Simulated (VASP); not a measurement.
# Ge2Mo (I4/mmm) in VASP: a series of runs

The runs below take Ge2Mo through single point, with PBE.

All numbers are computed with VASP 6.6.1; they aren't measurements. Logs are shortened: lines on timing, memory, paths and dates and some standing lists are left out, and cuts for length are marked.

## Step 1: The structure

The structure is tetragonal, space group I4/mmm (No. 139). Conventional cell: a = 3.320 Å, b = 3.320 Å, c = 8.186 Å, α = 90.00°, β = 90.00°, γ = 90.00°. Mo (site symmetry 4/mmm) has 10 Ge at 2.70 to 2.77 Å as nearest neighbours. Ge (site symmetry 4mm) has 5 Ge at 2.65 to 2.76 Å and 5 Mo at 2.70 to 2.77 Å as nearest neighbours.

The cell comes from a database or a generator and needn't be the stable form of this composition.

## Step 2: Single point, PBE

The input, INCAR:

```
ALGO = Fast
EDIFF = 1E-6
ENCUT = 500
GGA = PE
ISIF = 2
ISMEAR = 0
LASPH = T
LCHARG = F
LREAL = F
LWAVE = F
NBANDS = 28
NELM = 60
PREC = Accurate
SIGMA = 0.02
```

The input, KPOINTS:

```
k-points
0
Gamma
  6 6 6
```

The input, POSCAR:

```
Ge2Mo
1.0
   -1.6600964644      1.6600964644      4.0931896642
    1.6600964644     -1.6600964644      4.0931896642
    1.6600964644      1.6600964644     -4.0931896642
Mo Ge
1 2
Direct
    0.0000000000      0.0000000000      0.0000000000
    0.3383257100      0.3383257100      0.0000000000
    0.6616742900      0.6616742900      0.0000000000
```

Potentials or basis: VASP PAW PBE potentials, release 64 (Mo_sv_GW, Ge_d_GW).

The run is started by

```console
$ cat potpaw_PBE.64/Mo_sv_GW/POTCAR potpaw_PBE.64/Ge_d_GW/POTCAR > POTCAR
$ mpirun -np 1 vasp_std > vasp.out
```

OUTCAR:

```text
EDIFF = 1E-6
   ENCUT = 500
   GGA = PE
   ISIF = 2
   ISMEAR = 0
   LASPH = T
   LREAL = F
   NELM = 60
   PREC = Accurate

 ion  position               nearest neighbor table
   1  0.000  0.000  0.000-   3 2.70   2 2.70   3 2.70   2 2.70   3 2.70   2 2.70   2 2.70   3 2.70
                             2 2.77   3 2.77
   2  0.338  0.338  0.000-   3 2.65   1 2.70   1 2.70   1 2.70   1 2.70   3 2.76   3 2.76   3 2.76
                             3 2.76   1 2.77
   3  0.662  0.662  0.000-   2 2.65   1 2.70   1 2.70   1 2.70   1 2.70   2 2.76   2 2.76   2 2.76
                             2 2.76   1 2.77

  LATTYP: Found a body centered tetragonal cell.
 ALAT       =     3.3201929288
 C/A-ratio  =     2.4656336255

  Lattice vectors:

 A1 = (  -1.6600964644,   1.6600964644,   4.0931896642)
 A2 = (   1.6600964644,  -1.6600964644,   4.0931896642)
 A3 = (   1.6600964644,   1.6600964644,  -4.0931896642)

Analysis of symmetry for initial positions (statically):
=====================================================================
 Subroutine PRICEL returns:
 Original cell was already a primitive cell.

 Routine SETGRP: Setting up the symmetry group for a
 body centered tetragonal supercell.

 Subroutine GETGRP returns: Found 16 space group operations
 (whereof 16 operations were pure point group operations)
 out of a pool of 16 trial point group operations.

The static configuration has the point symmetry D_4h.

Analysis of symmetry for dynamics (positions and initial velocities):
=====================================================================
 Subroutine PRICEL returns:
 Original cell was already a primitive cell.

 Routine SETGRP: Setting up the symmetry group for a
 body centered tetragonal supercell.

 Subroutine GETGRP returns: Found 16 space group operations
 (whereof 16 operations were pure point group operations)
 out of a pool of 16 trial point group operations.

The dynamic configuration has the point symmetry D_4h.

 Subroutine INISYM returns: Found 16 space group operations
 (whereof 16 operations are pure point group operations),
 and found     1 'primitive' translations

----------------------------------------------------------------------------------------

                                     Primitive cell

  volume of cell :      45.1220

  direct lattice vectors                    reciprocal lattice vectors
    -1.660096464  1.660096464  4.093189664     0.000000000  0.301187317  0.122154125
     1.660096464 -1.660096464  4.093189664     0.301187317  0.000000000  0.122154125
     1.660096464  1.660096464 -4.093189664     0.301187317  0.301187317  0.000000000

  length of vectors
     4.718690726  4.718690726  4.718690726     0.325016046  0.325016046  0.425943188

  position of ions in fractional coordinates (direct lattice)
     0.000000000  0.000000000  0.000000000
     0.338325710  0.338325710  0.000000000
     0.661674290  0.661674290  0.000000000

  ion indices of the primitive-cell ions
   primitive index   ion index
                 1           1
                 2           2
                 3           3

----------------------------------------------------------------------------------------

 KPOINTS: k-points

Automatic generation of k-mesh.
 Grid dimensions read from file:
 generate k-points for:    6    6    6

 Generating k-lattice:

  Cartesian coordinates                     Fractional coordinates (reciprocal lattice)
     0.000000000  0.050197886  0.020359021     0.166666667 -0.000000000  0.000000000
     0.050197886  0.000000000  0.020359021    -0.000000000  0.166666667  0.000000000
     0.050197886  0.050197886  0.000000000     0.000000000  0.000000000  0.166666667

  Length of vectors
     0.054169341  0.054169341  0.070990531

  Shift w.r.t. Gamma in fractional coordinates (k-lattice)
     0.000000000  0.000000000  0.000000000

 Subroutine IBZKPT returns following result:
 ===========================================

 Found     30 irreducible k-points:

 Following reciprocal coordinates:
            Coordinates               Weight
  0.000000  0.000000  0.000000      1.000000
  0.166667  0.000000 -0.000000      8.000000
  0.333333  0.000000 -0.000000      8.000000
  0.500000  0.000000  0.000000      4.000000
  0.166667  0.166667 -0.000000      8.000000
  0.333333  0.166667 -0.000000     16.000000
[... 16 lines left out ...]
 -0.333333 -0.333333  0.166667      8.000000
 -0.166667 -0.333333  0.166667      8.000000
 [... further k-points ...]
   k-points           NKPTS =     30   k-points in BZ     NKDIM =     30   number of bands    NBANDS=     28
   number of dos      NEDOS =    301   number of ions     NIONS =      3
   total plane-waves  NPLWV =  46656
   dimension x,y,z NGX =    36 NGY =   36 NGZ =   36
   dimension x,y,z NGXF=    72 NGYF=   72 NGZF=   72
   ions per type =               1   2
   NGX,Y,Z   is equivalent  to a cutoff of  12.68, 12.68, 12.68 a.u.
   NGXF,Y,Z  is equivalent  to a cutoff of  25.37, 25.37, 25.37 a.u.
 SYSTEM =  unknown system
   PREC   = accura    normal or accurate (medium, high low for compatibility)
   ISTART =      0    job   : 0-new  1-cont  2-samecut
   ICHARG =      2    charge: 1-file 2-atom 10-const
   ISPIN  =      1    spin polarized calculation?
   LNONCOLLINEAR =      F non collinear calculations
   LSORBIT =      F    spin-orbit coupling
   LASPH  =      T    aspherical Exc in radial PAW
   ENCUT  =  500.0 eV  36.75 Ry    6.06 a.u.   8.60  8.60  8.60*2*pi/ulx,y,z
   NELM   =     60;   NELMIN=  2; NELMDL= -5     # of ELM steps
   EDIFF  = 0.1E-05   stopping-criterion for ELM
   LREAL  =      F    real-space projection
[... 7 lines left out ...]
   TEBEG  =    0.0;   TEEND  =   0.0 temperature during run
   PSTRESS=    0.0 pullay stress
   NELECT =      42.0000    total number of electrons
   NUPDOWN=      -1.0000    fix difference up-down
   EMIN   =  10.00;   EMAX   =-10.00  energy-range for DOS
   EFERMI =   0.00;   METHOD = LEGACY
   ISMEAR =     0;   SIGMA  =   0.02  broadening in eV -4-tet -1-fermi 0-gaus
   EFERMI_NEDOS =   21; number of points for ismear=-14 and -15
   IALGO  =     68    algorithm
   IMIX   =      4    mixing-type and parameters
     AMIX     =   0.40;   BMIX     =  1.00
     AMIX_MAG =   1.60;   BMIX_MAG =  1.00
  volume/ion in A,a.u.               =      15.04       101.50
  Fermi-wavevector in a.u.,A,eV,Ry     =   1.598435  3.020605 34.762828  2.554996
  Thomas-Fermi vector in A             =   2.695885
   LORBIT       =      0    0 simple, 1 ext, 2 COOP (PROOUT), +10 PAW based schemes
   GGA     = PE    functional components
   LHFCALC =     F    Hartree Fock is set to
   AEXX    =    0.0000 exact exchange contribution
   IVDW    =     0    specifies the selected vdW correction
   LEPSILON=     F    determine dielectric tensor
   LRPA    =     F    only Hartree local field effects (RPA)
 non-spin polarized calculation
 RMM-DIIS sequential band-by-band and
 Gauss-broadening in eV      SIGMA  =   0.02
  energy-cutoff  :      500.00
  volume of cell :       45.12
 maximum number of plane-waves:      1160
 NGX is ok and might be reduce to    36
   NGX = 17   NGY = 17   NGZ = 17

 number of electron      41.9999995 magnetization

 Free energy of the ion-electron system (eV)
  ---------------------------------------------------
  ext. energy  EPLUGINS =         0.00000000
  ---------------------------------------------------
  free energy    TOTEN  =       -21.12767631 eV

  energy without entropy =      -21.12717244  energy(sigma->0) =      -21.12742437

 E-fermi :   8.3555     XC(G=0): -12.8890

 val. band max:        8.2701732101   @ k =  -0.3333   0.3333   0.3333
 cond. band min:       8.3572289340   @ k =   0.3333   0.1667   0.1667
 fundamental gap:      0.0870557239
 Fermi energy:         8.3555298461

 k-point     1 :       0.0000    0.0000    0.0000
  band No.  band energies     occupation
      1     -52.4783      2.00000
      2     -26.5880      2.00000
      3     -26.5596      2.00000
      4     -26.5596      2.00000
      5     -16.3737      2.00000
      6     -16.3703      2.00000
[... 20 lines left out ...]
     27      13.2607      0.00000
     28      13.5027      0.00000

 k-point     2 :       0.1667    0.0000   -0.0000
  band No.  band energies     occupation
      1     -52.4755      2.00000
      2     -26.6032      2.00000
      3     -26.5842      2.00000
      4     -26.5556      2.00000
      5     -16.3763      2.00000
      6     -16.3667      2.00000
[... 20 lines left out ...]
     27      13.9789      0.00000
     28      16.5218      0.00000

 k-point     3 :       0.3333    0.0000   -0.0000
  band No.  band energies     occupation
      1     -52.4700      2.00000
      2     -26.6885      2.00000
      3     -26.5765      2.00000
      4     -26.5477      2.00000
      5     -16.3889      2.00000
      6     -16.3830      2.00000
[... 20 lines left out ...]
     27      15.2539      0.00000
     28      17.7937      0.00000

 k-point     4 :       0.5000    0.0000    0.0000
  band No.  band energies     occupation
      1     -52.4672      2.00000
      2     -26.7310      2.00000
      3     -26.5724      2.00000
      4     -26.5438      2.00000
      5     -16.3997      2.00000
      6     -16.3897      2.00000
[... 20 lines left out ...]
     27      14.9383      0.00000
     28      15.7831      0.00000

 k-point     5 :       0.1667    0.1667   -0.0000
  band No.  band energies     occupation
      1     -52.4728      2.00000
      2     -26.6003      2.00000
      3     -26.5968      2.00000
      4     -26.5812      2.00000
      5     -16.3878      2.00000
      6     -16.3743      2.00000
[... 20 lines left out ...]
     27      15.7002      0.00000
     28      17.5234      0.00000

 k-point     6 :       0.3333    0.1667   -0.0000
  band No.  band energies     occupation
      1     -52.4673      2.00000
      2     -26.6829      2.00000
      3     -26.5895      2.00000
      4     -26.5734      2.00000
      5     -16.3960      2.00000
      6     -16.3857      2.00000
[... 463 lines left out ...]
      5     -16.4076      2.00000
      6     -16.3887      2.00000
[... 20 lines left out ...]
     27      15.5904      0.00000
     28      17.3004      0.00000

 k-point    22 :      -0.1667    0.5000    0.1667
  band No.  band energies     occupation
      1     -52.4699      2.00000
      2     -26.6883      2.00000
      3     -26.5787      2.00000
      4     -26.5476      2.00000
      5     -16.4064      2.00000
      6     -16.3928      2.00000
[... 20 lines left out ...]
     27      14.5640      0.00000
     28      16.5106      0.00000

 k-point    23 :      -0.3333   -0.3333    0.1667
  band No.  band energies     occupation
      1     -52.4727      2.00000
      2     -26.6000      2.00000
      3     -26.5968      2.00000
      4     -26.5850      2.00000
      5     -16.4071      2.00000
      6     -16.3817      2.00000
[... 20 lines left out ...]
     27      16.2337      0.00000
     28      16.8093      0.00000

 k-point    24 :      -0.1667   -0.3333    0.1667
  band No.  band energies     occupation
      1     -52.4754      2.00000
      2     -26.6032      2.00000
      3     -26.5881      2.00000
      4     -26.5556      2.00000
      5     -16.3971      2.00000
      6     -16.3753      2.00000
[... 20 lines left out ...]
     27      15.1296      0.00000
     28      16.6706      0.00000

 [... further k-points ...]

------------------------ aborting loop because EDIFF is reached ----------------------------------------

  FORCE on cell =-STRESS in cart. coord.  units (eV):
  Direction    XX          YY          ZZ          XY          YZ          ZX
  --------------------------------------------------------------------------------------
  -------------------------------------------------------------------------------------
  Total        0.5599328      0.5599328      1.2363571      0.0000000     -0.0000000      0.0000000
  in kB       19.8819030     19.8819030     43.9001490      0.0000000     -0.0000000      0.0000000
  external PRESSURE =      27.8879850 kB  Pullay stress =       0.0000000 kB

 VOLUME and BASIS-vectors are now :
 -----------------------------------------------------------------------------
  energy-cutoff  :      500.00
  volume of cell :       45.12
      direct lattice vectors                 reciprocal lattice vectors
    -1.660096464  1.660096464  4.093189664     0.000000000  0.301187317  0.122154125
     1.660096464 -1.660096464  4.093189664     0.301187317  0.000000000  0.122154125
     1.660096464  1.660096464 -4.093189664     0.301187317  0.301187317  0.000000000

 POSITION                                       TOTAL-FORCE (eV/Angst)
 -----------------------------------------------------------------------------------
      0.00000      0.00000      0.00000        -0.000000     -0.000000      0.000000
      0.00000      0.00000      2.76966         0.000000      0.000000     -0.114821
      0.00000      0.00000      5.41672         0.000000      0.000000      0.114821
 -----------------------------------------------------------------------------------
    total drift:                                0.000000     -0.000000      0.000000

  FREE ENERGIE OF THE ION-ELECTRON SYSTEM (eV)
  ---------------------------------------------------
  free  energy   TOTEN  =       -21.1276763118 eV

  energy  without entropy=      -21.1271724377  energy(sigma->0) =      -21.12742437
```

Run time: 3 min. Hardware: 1 thread of Intel Xeon Platinum 8175M at 2.50GHz (Skylake/Cascade Lake), shared host; peak memory 0.24 GiB.

What came out:

| Item | Value |
| --- | --- |
| Free energy | -21.1277 eV |
| Pressure | 2.8 GPa |
| Largest force | 0.115 eV/Å |
| Band gap on the k mesh | none (metal or under the smearing width) |

Forces on the atoms (eV/Å):
```
Mo   0.000  0.000  0.000
Ge   0.000  0.000 -0.115
Ge   0.000  0.000  0.115
```

Caveat: the k mesh is coarse (spacing up to 0.45 Å⁻¹), so the values aren't converged.

## Step 3: Single point, PBE

The input, INCAR:

```
SYSTEM = Ge2Mo
PREC = Accurate
ENCUT = 450
EDIFF = 1E-6
ISMEAR = 0
SIGMA = 0.02
LREAL = .FALSE.
LASPH = .TRUE.
NELM = 80
ALGO = Fast
ISIF = 2
LWAVE = .FALSE.
LCHARG = .TRUE.
GGA = PE
LELF = .TRUE.
LVHAR = .TRUE.
```

The input, KPOINTS:

```
regular mesh
0
G
  5 5 5
  0 0 0
```

POSCAR is that of step 2.

Potentials or basis: VASP PAW PBE potentials, release 64 (Mo_sv_GW, Ge_d_GW).

The run is started by

```console
$ cat potpaw_PBE.64/Mo_sv_GW/POTCAR potpaw_PBE.64/Ge_d_GW/POTCAR > POTCAR
$ mpirun -np 1 vasp_std > vasp.out
```

Wall time 29 s (1 thread of Intel Xeon 6975P-C (Granite Rapids), shared host); peak memory 0.22 GiB.

Results (log left out):

```yaml
Free_energy: -21.1118 eV
Pressure: 3.5 GPa
Largest_force: 0.110 eV/Å
Band_gap_on_the_k_mesh: none (metal or under the smearing width)
```

Forces on the atoms (eV/Å):
```
Mo   0.000  0.000  0.000
Ge   0.000  0.000 -0.110
Ge   0.000  0.000  0.110
```

Stress tensor (GPa, compression positive):
```
2.61 0.00 0.00
0.00 2.61 0.00
0.00 0.00 5.13
```

Levels at points of the mesh, in eV from the Fermi level:
```csv
k point,band 17,band 18,band 19,band 20,band 21,band 22,band 23,band 24,band 25
"(0.00, 0.00, 0.00)",-4.96,-2.92,-2.64,-2.64,0.07,2.48,3.30,3.31,4.02
```

Caveat: the k mesh is coarse (spacing up to 0.54 Å⁻¹), so the values aren't converged; the cutoff is under 1.25 times the usual one of these potentials, so pressure, stress and relaxed cells hold a basis-set (Pulay) error.

## Step 4: The reference run

An earlier run on the cell as given: functional PBE; potentials or basis VASP PAW PBE potentials, release 64 (Mo_sv, Ge_d); cutoff 520 eV; k mesh 11 × 11 × 11; occupations fermi-dirac, width 0.05 eV; no spin polarisation.

* Pressure: 4.2 GPa
* Largest force: 0.112 eV/Å
* Band gap on the k mesh: none (metal or under the smearing width)

## Step 5: Summary

| potentials or basis | k mesh | cutoff (eV) | smearing | mesh quality | gap on the mesh (eV) | pressure (GPa) | largest force (eV/Å) |
| --- | --- | --- | --- | --- | --- | --- | --- |
| VASP PAW PBE potentials, release 64 (Mo_sv_GW, Ge_d_GW) | 6 × 6 × 6 | 500 | gaussian 0.02 eV | coarse | none | 2.8 | 0.11 |
| VASP PAW PBE potentials, release 64 (Mo_sv_GW, Ge_d_GW) | 5 × 5 × 5 | 450 | gaussian 0.02 eV | coarse | none | 3.5 | 0.11 |
| VASP PAW PBE potentials, release 64 (Mo_sv, Ge_d) | 11 × 11 × 11 | 520 | fermi-dirac 0.05 eV | not flagged | none | 4.2 | 0.11 |

Alike in all rows: task single point; level PBE; no spin polarisation; cell as given.

Caveats: some runs use coarse meshes; the cutoff is under 1.25 times the usual one of these potentials, so pressure, stress and relaxed cells hold a basis-set (Pulay) error (some runs).

Absolute energies hang on the potentials; compare differences alone.
